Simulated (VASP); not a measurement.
# BaPbO3 in VASP: further runs

The runs below take BaPbO3 through single point, with PBEsol.

All numbers are computed with VASP 6.6.1; they aren't measurements. Logs are shortened: lines on timing, memory, paths and dates and some standing lists are left out, and cuts for length are marked.

## (1) The cell of the first run

The typed cell holds 40 atoms: a = 8.577 Å, b = 8.513 Å, c = 12.044 Å, α = 90.00°, β = 134.56°, γ = 90.00°.

## (2) Single point, PBEsol

Input file INCAR:

```
PREC = Accurate
ENCUT = 520
EDIFF = 1E-7
ISMEAR = 0
SIGMA = 0.01
LREAL = Auto
LASPH = T
NELM = 100
ALGO = Normal
ISIF = 2
LWAVE = F
LCHARG = F
GGA = PS
NBANDS = 194
```

Input file KPOINTS:

```
Automatic mesh
0
Gamma
  1 1 1
  0.25 0.25 0.25
```

Input file POSCAR:

```
BaPbO3
1.0
    8.5769524000      0.0000000000      0.0221240800
    0.0000000000      8.5132744400      0.0000000000
   -8.4724341000      0.0000000000      8.5597742500
Ba Pb O
8 8 24
Direct
    0.2424990063      0.5001914740      0.4965976410
    0.7424990063      0.0001914740      0.4965976410
    0.2575009937     -0.0001914740      0.0034023590
    0.7575009937      0.4998085260      0.0034023590
    0.2424990063      0.5001914740      0.9965976410
    0.7424990063      0.0001914740      0.9965976410
    0.2575009937     -0.0001914740      0.5034023590
    0.7575009937      0.4998085260      0.5034023590
    0.2500000000      0.2500000000      0.2500000000
    0.7500000000      0.7500000000      0.2500000000
    0.2500000000      0.7500000000      0.2500000000
    0.7500000000      0.2500000000      0.2500000000
    0.2500000000      0.2500000000      0.7500000000
    0.7500000000      0.7500000000      0.7500000000
    0.2500000000      0.7500000000      0.7500000000
    0.7500000000      0.2500000000      0.7500000000
    0.0001632395      0.2962678431      0.0002409742
    0.5001632395      0.7962678431      0.0002409742
   -0.0001632395      0.7037321569     -0.0002409742
    0.4998367605      0.2037321569     -0.0002409742
    0.3249646065      0.5008805644      0.2861151910
    0.8249646065      0.0008805644      0.2861151910
    0.1750353935     -0.0008805644      0.2138848090
    0.6750353935      0.4991194356      0.2138848090
   -0.0012215562      0.7061848528      0.2494727340
    0.4987784438      0.2061848528      0.2494727340
    0.0012215562      0.2938151472      0.2505272660
    0.5012215562      0.7938151472      0.2505272660
    0.0001632395      0.2962678431      0.5002409742
    0.5001632395      0.7962678431      0.5002409742
   -0.0001632395      0.7037321569      0.4997590258
    0.4998367605      0.2037321569      0.4997590258
    0.3249646065      0.5008805644      0.7861151910
    0.8249646065      0.0008805644      0.7861151910
    0.1750353935     -0.0008805644      0.7138848090
    0.6750353935      0.4991194356      0.7138848090
   -0.0012215562      0.7061848528      0.7494727340
    0.4987784438      0.2061848528      0.7494727340
    0.0012215562      0.2938151472      0.7505272660
    0.5012215562      0.7938151472      0.7505272660
```

Potentials or basis: VASP PAW PBE potentials, release 64 (Ba_sv, Pb_d, O).

Run with:

```console
$ cat potpaw_PBE.64/Ba_sv/POTCAR potpaw_PBE.64/Pb_d/POTCAR potpaw_PBE.64/O/POTCAR > POTCAR
$ mpirun -np 1 vasp_std > vasp.out
```

OUTCAR:

```text
PREC = Accurate
   ENCUT = 520
   EDIFF = 1E-7
   ISMEAR = 0
   LREAL = Auto
   LASPH = T
   NELM = 100
   ISIF = 2
   GGA = PS

 ion  position               nearest neighbor table
   1  0.242  0.500  0.497-  36 2.64  31 2.73  29 2.73  27 2.75  25 2.75  33 3.03  21 3.07  38 3.31
                            40 3.32  30 3.33  32 3.34  15 3.68  13 3.69  10 3.69  12 3.69  11 3.69
   2  0.742  0.000  0.497-  35 2.64  32 2.73  30 2.73  28 2.75  26 2.75  34 3.03  22 3.07  37 3.31
                            39 3.32  29 3.33  31 3.34  16 3.68  14 3.69   9 3.69  11 3.69  12 3.69
   3  0.258  1.000  0.003-  34 2.64  18 2.73  20 2.73  26 2.75  28 2.75  35 3.03  23 3.07  39 3.31
                            37 3.32  19 3.33  17 3.34  15 3.68  13 3.69  10 3.69  12 3.69  11 3.69
   4  0.758  0.500  0.003-  33 2.64  17 2.73  19 2.73  25 2.75  27 2.75  36 3.03  24 3.07  40 3.31
                            38 3.32  20 3.33  18 3.34  16 3.68  14 3.69   9 3.69  11 3.69  12 3.69
   5  0.242  0.500  0.997-  24 2.64  19 2.73  17 2.73  39 2.75  37 2.75  21 3.03  33 3.07  26 3.31
                            28 3.32  18 3.33  20 3.34  11 3.68   9 3.69  14 3.69  16 3.69  15 3.69
   6  0.742  0.000  0.997-  23 2.64  20 2.73  18 2.73  40 2.75  38 2.75  22 3.03  34 3.07  25 3.31
                            27 3.32  17 3.33  19 3.34  12 3.68  10 3.69  13 3.69  15 3.69  16 3.69
   7  0.258  1.000  0.503-  22 2.64  30 2.73  32 2.73  38 2.75  40 2.75  23 3.03  35 3.07  27 3.31
                            25 3.32  31 3.33  29 3.34  11 3.68   9 3.69  14 3.69  16 3.69  15 3.69
   8  0.758  0.500  0.503-  21 2.64  29 2.73  31 2.73  37 2.75  39 2.75  24 3.03  36 3.07  28 3.31
                            26 3.32  32 3.33  30 3.34  12 3.68  10 3.69  13 3.69  15 3.69  16 3.69
   9  0.250  0.250  0.250-  26 2.17  27 2.17  17 2.18  32 2.18  23 2.18  21 2.18   5 3.69   7 3.69
[... 25 lines left out ...]
  27  0.001  0.294  0.251-   9 2.17  12 2.18   1 2.75   4 2.75   7 3.31   6 3.32
  28  0.501  0.794  0.251-  10 2.17  11 2.18   2 2.75   3 2.75   8 3.31   5 3.32
  29  0.000  0.296  0.500-  13 2.18  12 2.18   8 2.73   1 2.73   2 3.33   7 3.34
  30  0.500  0.796  0.500-  14 2.18  11 2.18   7 2.73   2 2.73   1 3.33   8 3.34
  31  1.000  0.704  0.500-  10 2.18  15 2.18   1 2.73   8 2.73   7 3.33   2 3.34
  32  0.500  0.204  0.500-   9 2.18  16 2.18   2 2.73   7 2.73   8 3.33   1 3.34
  33  0.325  0.501  0.786-  15 2.17  13 2.18   4 2.64   1 3.03   5 3.07
  34  0.825  0.001  0.786-  16 2.17  14 2.18   3 2.64   2 3.03   6 3.07
  35  0.175  0.999  0.714-  15 2.17  13 2.18   2 2.64   3 3.03   7 3.07
  36  0.675  0.499  0.714-  16 2.17  14 2.18   1 2.64   4 3.03   8 3.07
  37  0.999  0.706  0.749-  14 2.17  15 2.18   8 2.75   5 2.75   2 3.31   3 3.32
  38  0.499  0.206  0.749-  13 2.17  16 2.18   7 2.75   6 2.75   1 3.31   4 3.32
  39  0.001  0.294  0.751-  13 2.17  16 2.18   5 2.75   8 2.75   3 3.31   2 3.32
  40  0.501  0.794  0.751-  14 2.17  15 2.18   6 2.75   7 2.75   4 3.31   1 3.32

  LATTYP: Found a simple monoclinic cell.
 ALAT       =     8.5769809343
 B/A-ratio  =     0.9925723871
 C/A-ratio  =     1.0006475277
 COS(beta)  =    -0.0147572623

  Lattice vectors:

 A1 = (   8.5769524000,   0.0000000000,   0.0221240800)
 A2 = (   0.0000000000,  -8.5132744400,   0.0000000000)
 A3 = (  -0.1045183000,   0.0000000000,  -8.5818983300)

Analysis of symmetry for initial positions (statically):
=====================================================================
 Subroutine PRICEL returns following result:

  LATTYP: Found a base centered monoclinic cell.
 ALAT       =     8.5769809343
 B/A-ratio  =     0.9925723871
 C/A-ratio  =     0.7020971868
 COS(beta)  =    -0.7016358993

  Lattice vectors:

 A1 = (   4.2884762000,  -4.2566372200,   0.0110620400)
 A2 = (   4.2884762000,   4.2566372200,   0.0110620400)
 A3 = (  -4.2362170500,   0.0000000000,   4.2798871250)

   4 primitive cells build up your supercell.

 Routine SETGRP: Setting up the symmetry group for a
 simple monoclinic supercell.

 Subroutine GETGRP returns: Found  2 space group operations
 (whereof  2 operations were pure point group operations)
 out of a pool of  4 trial point group operations.

The static configuration has the point symmetry S_2 .

Analysis of symmetry for dynamics (positions and initial velocities):
=====================================================================
 Subroutine PRICEL returns following result:

  LATTYP: Found a base centered monoclinic cell.
 ALAT       =     8.5769809343
 B/A-ratio  =     0.9925723871
 C/A-ratio  =     0.7020971868
 COS(beta)  =    -0.7016358993

  Lattice vectors:

 A1 = (   4.2884762000,  -4.2566372200,   0.0110620400)
 A2 = (   4.2884762000,   4.2566372200,   0.0110620400)
 A3 = (  -4.2362170500,   0.0000000000,   4.2798871250)

[... 51 lines left out ...]
                 9          25
                10          27

----------------------------------------------------------------------------------------

 KPOINTS: Automatic mesh

Automatic generation of k-mesh.
 Grid dimensions read from file:
 generate k-points for:    1    1    1

 Generating k-lattice:

  Cartesian coordinates                     Fractional coordinates (reciprocal lattice)
     0.116294611  0.000000000  0.115107992     1.000000000  0.000000000  0.000000000
     0.000000000  0.117463616  0.000000000     0.000000000  1.000000000  0.000000000
    -0.000300582  0.000000000  0.116527996     0.000000000  0.000000000  1.000000000

  Length of vectors
     0.163628501  0.117463616  0.116528384

  Shift w.r.t. Gamma in fractional coordinates (k-lattice)
     0.250000000  0.250000000  0.250000000

 Subroutine IBZKPT returns following result:
 ===========================================

 Found      2 irreducible k-points:

 Following reciprocal coordinates:
            Coordinates               Weight
  0.250000  0.250000  0.250000      2.000000
 -0.250000  0.250000 -0.250000      2.000000
   k-points           NKPTS =      2   k-points in BZ     NKDIM =      2   number of bands    NBANDS=    194
   number of dos      NEDOS =    301   number of ions     NIONS =     40
   total plane-waves  NPLWV = 368640
   dimension x,y,z NGX =    64 NGY =   64 NGZ =   90
   dimension x,y,z NGXF=   128 NGYF=  128 NGZF=  180
   ions per type =               8   8  24
   NGX,Y,Z   is equivalent  to a cutoff of  12.40, 12.50, 12.42 a.u.
   NGXF,Y,Z  is equivalent  to a cutoff of  24.81, 25.00, 24.85 a.u.
 SYSTEM =  unknown system
   PREC   = accura    normal or accurate (medium, high low for compatibility)
   ISTART =      0    job   : 0-new  1-cont  2-samecut
   ICHARG =      2    charge: 1-file 2-atom 10-const
   ISPIN  =      1    spin polarized calculation?
   LNONCOLLINEAR =      F non collinear calculations
   LSORBIT =      F    spin-orbit coupling
   LASPH  =      T    aspherical Exc in radial PAW
   ENCUT  =  520.0 eV  38.22 Ry    6.18 a.u.  15.95 15.83 22.39*2*pi/ulx,y,z
   NELM   =    100;   NELMIN=  2; NELMDL= -5     # of ELM steps
   EDIFF  = 0.1E-06   stopping-criterion for ELM
   LREAL  =      T    real-space projection
   EDIFFG = 0.1E-05   stopping-criterion for IOM
   NSW    =      0    number of steps for IOM
   IBRION =     -1    ionic relax: 0-MD 1-quasi-New 2-CG
   NFREE  =      0    steps in history (QN), initial steepest desc. (CG)
   ISIF   =      2    stress and relaxation
   ISYM   =      2    0-nonsym 1-usesym 2-fastsym
   POTIM  = 0.5000    time-step for ionic-motion
   TEBEG  =    0.0;   TEEND  =   0.0 temperature during run
   PSTRESS=    0.0 pullay stress
   NELECT =     336.0000    total number of electrons
   NUPDOWN=      -1.0000    fix difference up-down
   EMIN   =  10.00;   EMAX   =-10.00  energy-range for DOS
   EFERMI =   0.00;   METHOD = LEGACY
   ISMEAR =     0;   SIGMA  =   0.01  broadening in eV -4-tet -1-fermi 0-gaus
   EFERMI_NEDOS =   21; number of points for ismear=-14 and -15
   IALGO  =     38    algorithm
   IMIX   =      4    mixing-type and parameters
     AMIX     =   0.40;   BMIX     =  1.00
     AMIX_MAG =   1.60;   BMIX_MAG =  1.00
  volume/ion in A,a.u.               =      15.67       105.71
  Fermi-wavevector in a.u.,A,eV,Ry     =   1.330010  2.513354 24.067696  1.768926
  Thomas-Fermi vector in A             =   2.459129
   LORBIT       =      0    0 simple, 1 ext, 2 COOP (PROOUT), +10 PAW based schemes
   GGA     = PS    functional components
   LHFCALC =     F    Hartree Fock is set to
   AEXX    =    0.0000 exact exchange contribution
   IVDW    =     0    specifies the selected vdW correction
   LEPSILON=     F    determine dielectric tensor
   LRPA    =     F    only Hartree local field effects (RPA)
 non-spin polarized calculation
 Gauss-broadening in eV      SIGMA  =   0.01
  energy-cutoff  :      520.00
  volume of cell :      626.61
 maximum number of plane-waves:     16886
   NGX = 31   NGY = 31   NGZ = 45

 number of electron     335.9999945 magnetization

 Free energy of the ion-electron system (eV)
  ---------------------------------------------------
  ext. energy  EPLUGINS =         0.00000000
  ---------------------------------------------------
  free energy    TOTEN  =      -243.63484425 eV

  energy without entropy =     -243.63484425  energy(sigma->0) =     -243.63484425

 E-fermi :   3.1454     XC(G=0): -10.8731

 val. band max:        3.0501131134   @ k =   0.2500   0.2500   0.2500
 cond. band min:       4.7110008258   @ k =  -0.2500   0.2500  -0.2500
 fundamental gap:      1.6608877124
 Fermi energy:         3.1454210839

 k-point     1 :       0.2500    0.2500    0.2500
  band No.  band energies     occupation
      1     -21.4747      2.00000
      2     -21.4736      2.00000
      3     -21.4500      2.00000
      4     -21.4440      2.00000
      5     -21.4395      2.00000
      6     -21.4336      2.00000
[... 172 lines left out ...]
    179       9.2723      0.00000
    180       9.3452      0.00000

 k-point     2 :      -0.2500    0.2500   -0.2500
  band No.  band energies     occupation
      1     -21.4748      2.00000
      2     -21.4736      2.00000
      3     -21.4499      2.00000
      4     -21.4440      2.00000
      5     -21.4394      2.00000
      6     -21.4338      2.00000
[... 172 lines left out ...]
    179       9.2814      0.00000
    180       9.3404      0.00000
 [bands above 180 left out]

------------------------ aborting loop because EDIFF is reached ----------------------------------------

  FORCE on cell =-STRESS in cart. coord.  units (eV):
  Direction    XX          YY          ZZ          XY          YZ          ZX
  --------------------------------------------------------------------------------------
  -------------------------------------------------------------------------------------
  Total        1.4961595      1.3241752      7.0625594     -0.0593679      0.0322940      0.6909562
  in kB        3.8255081      3.3857641     18.0581534     -0.1517968      0.0825721      1.7666957
  external PRESSURE =       8.4231419 kB  Pullay stress =       0.0000000 kB

 VOLUME and BASIS-vectors are now :
 -----------------------------------------------------------------------------
  energy-cutoff  :      520.00
  volume of cell :      626.61
      direct lattice vectors                 reciprocal lattice vectors
     8.576952400  0.000000000  0.022124080     0.116294611  0.000000000  0.115107992
     0.000000000  8.513274440  0.000000000     0.000000000  0.117463616  0.000000000
    -8.472434100  0.000000000  8.559774250    -0.000300582  0.000000000  0.116527996

 POSITION                                       TOTAL-FORCE (eV/Angst)
 -----------------------------------------------------------------------------------
     -2.12749      4.25827      4.25613         0.041149     -0.013281      0.017323
      2.16099      0.00163      4.26719         0.041149     -0.013281      0.017323
      2.17975      8.51164      0.03482        -0.041149      0.013281     -0.017323
      6.46822      4.25501      0.04588        -0.041149      0.013281     -0.017323
     -6.36371      4.25827      8.53602         0.041149     -0.013281      0.017323
     -2.07523      0.00163      8.54708         0.041149     -0.013281      0.017323
[... 32 lines left out ...]
     -6.34832      2.50133      6.42437        -0.042996     -0.059796     -0.010294
     -2.05984      6.75797      6.43543        -0.042996     -0.059796     -0.010294
 -----------------------------------------------------------------------------------
    total drift:                               -0.000000      0.000000      0.000000

  FREE ENERGIE OF THE ION-ELECTRON SYSTEM (eV)
  ---------------------------------------------------
  free  energy   TOTEN  =      -243.6348442476 eV

  energy  without entropy=     -243.6348442476  energy(sigma->0) =     -243.63484425
```

Wall time 14 min (1 thread of Intel Xeon Platinum 8488C (Sapphire Rapids), shared host); peak memory 0.81 GiB.

What came out:

```
Free energy            : -243.6348 eV
Pressure               : 0.8 GPa
Largest force          : 0.083 eV/Å
Band gap on the k mesh : 1.66 eV
```

Forces on the atoms (eV/Å):
```
Ba   0.041 -0.013  0.017
Ba   0.041 -0.013  0.017
Ba  -0.041  0.013 -0.017
Ba  -0.041  0.013 -0.017
Ba   0.041 -0.013  0.017
Ba   0.041 -0.013  0.017
Ba  -0.041  0.013 -0.017
Ba  -0.041  0.013 -0.017
Pb   0.000  0.000  0.000
Pb   0.000  0.000  0.000
Pb   0.000  0.000  0.000
Pb   0.000  0.000  0.000
Pb   0.000  0.000  0.000
Pb   0.000  0.000  0.000
Pb   0.000  0.000  0.000
Pb   0.000  0.000  0.000
O   -0.007 -0.071 -0.020
O   -0.007 -0.071 -0.020
O    0.007  0.071  0.020
O    0.007  0.071  0.020
O   -0.052 -0.047 -0.044
O   -0.052 -0.047 -0.044
O    0.052  0.047  0.044
O    0.052  0.047  0.044
O    0.043  0.060  0.010
O    0.043  0.060  0.010
O   -0.043 -0.060 -0.010
O   -0.043 -0.060 -0.010
O   -0.007 -0.071 -0.020
O   -0.007 -0.071 -0.020
O    0.007  0.071  0.020
O    0.007  0.071  0.020
O   -0.052 -0.047 -0.044
O   -0.052 -0.047 -0.044
O    0.052  0.047  0.044
O    0.052  0.047  0.044
O    0.043  0.060  0.010
O    0.043  0.060  0.010
O   -0.043 -0.060 -0.010
O   -0.043 -0.060 -0.010
```

Caveat: the k points lie up to 0.74 Å⁻¹ apart; the PAW data sets were made with another functional, which shifts forces and pressure a little; spin-orbit coupling is left out, which moves the levels of the heavy elements; a shifted mesh leaves out Γ, where band edges can lie. A k mesh can miss the band edges.

(Part 1 of 2 ends here.)
